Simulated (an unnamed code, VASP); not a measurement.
# B26P27 (V_B): VASP beside the unnamed code, part 2 of 2

Wanted: the spread between two codes on one cell, functional and k mesh. Of the first pair: The structure shown is the start of the unnamed-code relaxation below; VASP solves that cell, so the two are compared at the walk's first step.

VASP 6.6.1 and the unnamed code.

So far. Step 3 (VASP: single point, r2SCAN, start cell, pair 1): The run ends at a pressure of -3.37 GPa, with forces up to 2.1 eV/Å.

## Step 4: Comparison

Known differences besides the potentials themselves: VASP starts from the moments at which the unnamed code ended; VASP keeps PBE cores, the unnamed code makes them for the functional; fixed occupations in the unnamed code, narrow Gaussian smearing in VASP; the cutoff is 500 eV in the unnamed code and 460 eV in VASP (PREC = Accurate, projectors in real space). Total energies have different zeros and are not compared.

Forces on 9 of the 53 atoms, those with the largest forces and the largest differences (eV/Å; atoms numbered as in POSCAR):

| atom | unnamed code x, y, z | VASP x, y, z |
| --- | --- | --- |
| B10 | 0.830, 1.184, 0.641 | 0.837, 1.184, 0.629 |
| B15 | 1.691, -0.004, -0.264 | 1.680, -0.005, -0.261 |
| P29 | -1.050, -1.617, -0.299 | -1.056, -1.611, -0.295 |
| P34 | -0.419, -0.789, 1.241 | -0.412, -0.807, 1.223 |
| P36 | 1.082, -1.084, 0.772 | 1.085, -1.097, 0.773 |
| P38 | -0.053, 0.320, -0.065 | 0.004, 0.313, -0.027 |
| P40 | -0.246, -0.491, 1.122 | -0.166, -0.505, 1.117 |
| P42 | 1.369, 0.120, 0.415 | 1.411, 0.084, 0.459 |
| P45 | 1.744, -0.139, 1.185 | 1.750, -0.142, 1.192 |

The forces differ by 17 meV/Å r.m.s., which is 2.6 % of the r.m.s. force of 0.652 eV/Å (both taken over all components). Moments aren't recorded for both runs of this pair, so they may hold unlike magnetic states. The cell carries a charge of +1 e against a uniform background, so its pressure also hangs on how the neutralising background is counted, and in a defect's cell a gap may be the spacing between its levels.

## Step 5: unnamed code: relaxation, r2SCAN

This run makes the geometry at which the two programs are then compared.

The structure compared here is the end of the unnamed-code relaxation.

This is the run of step 2 again, met here at its other cell.

## Step 6: VASP: single point, r2SCAN, relaxed atoms in a fixed cell, pair 2

The same cell, functional and mesh now go to VASP, with its own data sets.

INCAR reads:

```
SYSTEM = B26P27
PREC = Accurate
ENCUT = 460
EDIFF = 1E-06
NELM = 200
ISMEAR = 0
SIGMA = 0.01
LREAL = Auto
ALGO = Normal
METAGGA = R2SCAN
LASPH = .TRUE.
NELECT = 212
NBANDS = 144
ISPIN = 2
MAGMOM = 0 0 0.01 0 0 0.02 0 0 0 0 0 -0 0 -0 0.02 0 0 0.01 0 -0 0.02 0.02 0.02 0 0 0.02 0.01 0.03 0 0 0 0 0 0.02 0 0.03 0.19 0.08 0 0.13 0 0.02 0.03 0 0 0.12 0 0 0 0 0 0 0
LORBIT = 11
LWAVE = .FALSE.
LCHARG = .FALSE.
ISIF = 2
ISYM = 0
NUPDOWN = 2
GGA_COMPAT = .FALSE.
LMIXTAU = .TRUE.
KPAR = 4
```

POSCAR reads:

```
B26P27
1.0
    0.0000000000      6.8045562300      6.8045562300
    6.8045562300      0.0000000000      6.8045562300
    6.8045562300      6.8045562300      0.0000000000
B P
26 27
Direct
    0.0001349546      0.0014294802      0.9998156212
    0.9999666916      0.0013689463      0.3331897518
    0.9981343575      0.0010596111      0.6674767507
    0.0001913515      0.3348121122      0.9999578631
    0.9974336153      0.3359581664      0.3330435790
    0.9987984782      0.3354805344      0.6672168307
    0.0001108892      0.6679558642      0.9999370892
    0.0000460473      0.6680482586      0.3332661983
    0.0001389665      0.6681146826      0.6665478524
    0.3334719208      0.0014437083      0.9996063710
    0.3331163166      0.0011556732      0.3328489917
    0.3333042865      0.0013280002      0.6663916956
    0.3337373440      0.3361675133      0.9964747876
    0.3332067158      0.3349983069      0.3329041268
    0.3328362188      0.3352363146      0.6666936160
    0.3334847626      0.6681079905      0.9997548160
    0.3333611602      0.6680000787      0.3331472528
    0.3328895664      0.6664208208      0.6673673021
    0.6681312917      0.0015864002      0.9967330079
    0.6669107730      0.0012332340      0.3329491345
    0.6670911777      0.0009535353      0.6666474672
    0.6677064766      0.3356739842      0.9980200033
    0.6672200213      0.3352912434      0.3324651865
    0.6668373695      0.6681177204      0.9998772327
    0.6678021249      0.6659323727      0.3327562001
    0.6674066515      0.6669635109      0.6671050011
    0.2508532053      0.2503653918      0.2509417545
    0.2507469229      0.2508694331      0.5827816411
    0.2499936541      0.2509232165      0.9162366119
    0.2497921591      0.5851229913      0.2495578730
    0.2498957803      0.5846772294      0.5826912921
    0.2496439044      0.5852198452      0.9167587732
    0.2497170184      0.9177456621      0.2494412034
    0.2506818305      0.9185902459      0.5826102091
    0.2499091119      0.9178789540      0.9166820687
    0.5827445410      0.2507225440      0.2509399442
    0.5809598928      0.2489455576      0.5809985230
    0.5807642309      0.2483331966      0.9263878742
    0.5828809104      0.5846541991      0.2497269256
    0.5802438977      0.5940458611      0.5808078926
    0.5828354491      0.5852484074      0.9168727569
    0.5824829676      0.9187239083      0.2508859315
    0.5829787665      0.9185789540      0.5828495543
    0.5829398722      0.9179286511      0.9162478097
    0.9166041656      0.2508881387      0.2497899947
    0.9260480797      0.2481061237      0.5810992033
    0.9173338620      0.2508004689      0.9169829994
    0.9169887983      0.5850292697      0.2495776299
    0.9170659378      0.5851169956      0.5826894762
    0.9167157234      0.5846722426      0.9164183709
    0.9170778588      0.9178207515      0.2496063080
    0.9165999856      0.9178975593      0.5827156821
    0.9173296561      0.9174197950      0.9168980238
```

KPOINTS reads:

```
Points of the shifted mesh
8
Reciprocal
 0.2500000000  0.2500000000  0.2500000000 1
 0.2500000000  0.2500000000  0.7500000000 1
 0.2500000000  0.7500000000  0.2500000000 1
 0.2500000000  0.7500000000  0.7500000000 1
 0.7500000000  0.2500000000  0.2500000000 1
 0.7500000000  0.2500000000  0.7500000000 1
 0.7500000000  0.7500000000  0.2500000000 1
 0.7500000000  0.7500000000  0.7500000000 1
```

The projector-augmented-wave data sets are B and P (PBE family, release 64).

Started as:

```bash
$ mpirun -np 8 vasp_std
```

Numbers of over 12 decimals in the logs are rounded to 6 here.

What it wrote:

```text
[banner, memory and clock lines left out]
running    8 mpi-ranks, on    1 nodes
[...]
[... a notice as in an earlier step ...]

 [... a notice as in an earlier step ...]

 LDA part: xc-table for (None), standard interpolation
 POSCAR, INCAR and KPOINTS ok, starting setup
[...]
entering main loop
       N       E                     dE             d eps       ncg     rms          rms(c)
DAV:   1     0.507558594283E+03    0.50756E+03   -0.89391E+04  4608   0.123E+03
DAV:   2    -0.448552415138E+03   -0.95611E+03   -0.90423E+03  5584   0.220E+02
DAV:   3    -0.510816609322E+03   -0.62264E+02   -0.61255E+02  5696   0.531E+01
DAV:   4    -0.512172479427E+03   -0.13559E+01   -0.13447E+01  5736   0.841E+00
DAV:   5    -0.512213030538E+03   -0.40551E-01   -0.40424E-01  5688   0.127E+00BRMIX: very serious problems
 the old and the new charge density differ
 old charge density:   213.00000 new  212.00000
BRMIX: very serious problems
 the old and the new charge density differ
 old charge density:   213.00000 new  212.00000
BRMIX: very serious problems
 the old and the new charge density differ
 old charge density:   213.00000 new  212.00000
BRMIX: very serious problems
 the old and the new charge density differ
 old charge density:   213.00000 new  212.00000
    0.407E+01
DAV:   6    -0.483562737642E+03    0.28650E+02   -0.30203E+01  5208   0.117E+01    0.244E+01
DAV:   7    -0.456791673907E+03    0.26771E+02   -0.67967E+00  5664   0.610E+00    0.624E+00
DAV:   8    -0.462163752586E+03   -0.53721E+01   -0.85228E+00  5040   0.728E+00    0.316E+00
DAV:   9    -0.463023514792E+03   -0.85976E+00   -0.71204E-01  5408   0.245E+00    0.158E+00
[...]
DAV:  16    -0.463073767619E+03   -0.54180E-04   -0.42382E-05  5200   0.176E-02    0.131E-02
DAV:  17    -0.463073777702E+03   -0.10084E-04   -0.57300E-06  5440   0.736E-03    0.909E-03
DAV:  18    -0.463073777736E+03   -0.33888E-07   -0.49204E-07  3048   0.203E-03
   1 F= -.46307378E+03 E0= -.46307378E+03  d E =-.162726E-06  mag=     2.0000
```

OUTCAR, selected parts (step 6):

```text
  FREE ENERGIE OF THE ION-ELECTRON SYSTEM (eV)
  ---------------------------------------------------
  free  energy   TOTEN  =      -463.0737777362 eV

  energy  without entropy=     -463.0737775735  energy(sigma->0) =     -463.07377765

 magnetization (x)
# of ion       s       p       d       tot
------------------------------------------
    1        0.000   0.000   0.000   0.000
    2       -0.000   0.000   0.000   0.000
    3        0.002   0.008   0.000   0.010
    4        0.000  -0.000   0.000  -0.000
    5        0.001  -0.003   0.000  -0.002
    6        0.003   0.017   0.000   0.020
    7        0.000   0.001   0.000   0.001
    8       -0.000   0.001   0.000   0.001
    9        0.000  -0.000   0.000  -0.000
   10       -0.000   0.001   0.000   0.001
   11       -0.000  -0.001   0.000  -0.001
   12       -0.001  -0.003   0.000  -0.003
   13        0.001  -0.001   0.000   0.000
[...]
--------------------------------------------------
tot          0.173   0.954   0.000   1.127

[... 1 part as in an earlier step ...]
```

The run ends at a pressure of -3.36 GPa, with forces up to 0.072 eV/Å.

## Step 7: Comparison

What differs besides the data sets and the points named for the pairs above, as far as they apply: site moments are counted in spheres of each program's own size. Total energies have different zeros and are not compared.

The two programs side by side:

| quantity | unnamed code | VASP | difference |
| --- | --- | --- | --- |
| total moment, fixed by the input (μB) | 2.00 | 2.00 | 0.00 |
| moment on P37 (μB) | 0.19 | 0.28 | -0.09 |
| moment on P40 (μB) | 0.13 | 0.19 | -0.06 |
| moment on P46 (μB) | 0.12 | 0.19 | -0.07 |
| moment on P38 (μB) | 0.08 | 0.12 | -0.04 |

The largest component of a force difference here is 52 meV/Å. The cell carries a charge of +1 e against a uniform background, so its pressure also hangs on how the neutralising background is counted, and in a defect's cell a gap may be the spacing between its levels.

## Step 8: Outcome

* r.m.s. force difference (single point, r2SCAN, start cell, pair 1): 2.6 % of the r.m.s. force
* r.m.s. force difference (single point, r2SCAN, relaxed atoms in a fixed cell, pair 2): 16 meV/Å

**Reading.** The r.m.s. force difference is 16 meV/Å (single point, r2SCAN, relaxed atoms in a fixed cell, pair 2), beyond the 12 meV/Å picked in this series as the mark of a large difference. What causes the difference of the single point, r2SCAN, relaxed atoms in a fixed cell, pair 2 pair stays open here. Such differences can come from data sets, numerical settings and the points named under the comparisons, not from the functional's error against experiment.

[Lines on the potential files, build, host, timing and source positions are cut from VASP's logs without a mark.]

[Logs are printed without paths, hosts, clocks, repeated set-up lines and the standing remarks that a program may print on its own settings, such as how far it seeks lower states.]

[Hosts, paths, dates, database ids (printed as entryN), source tags and the programs' standing remarks are cut or masked in the printed files.]

[VASP runs that did not converge can be left out without a line of their own.]
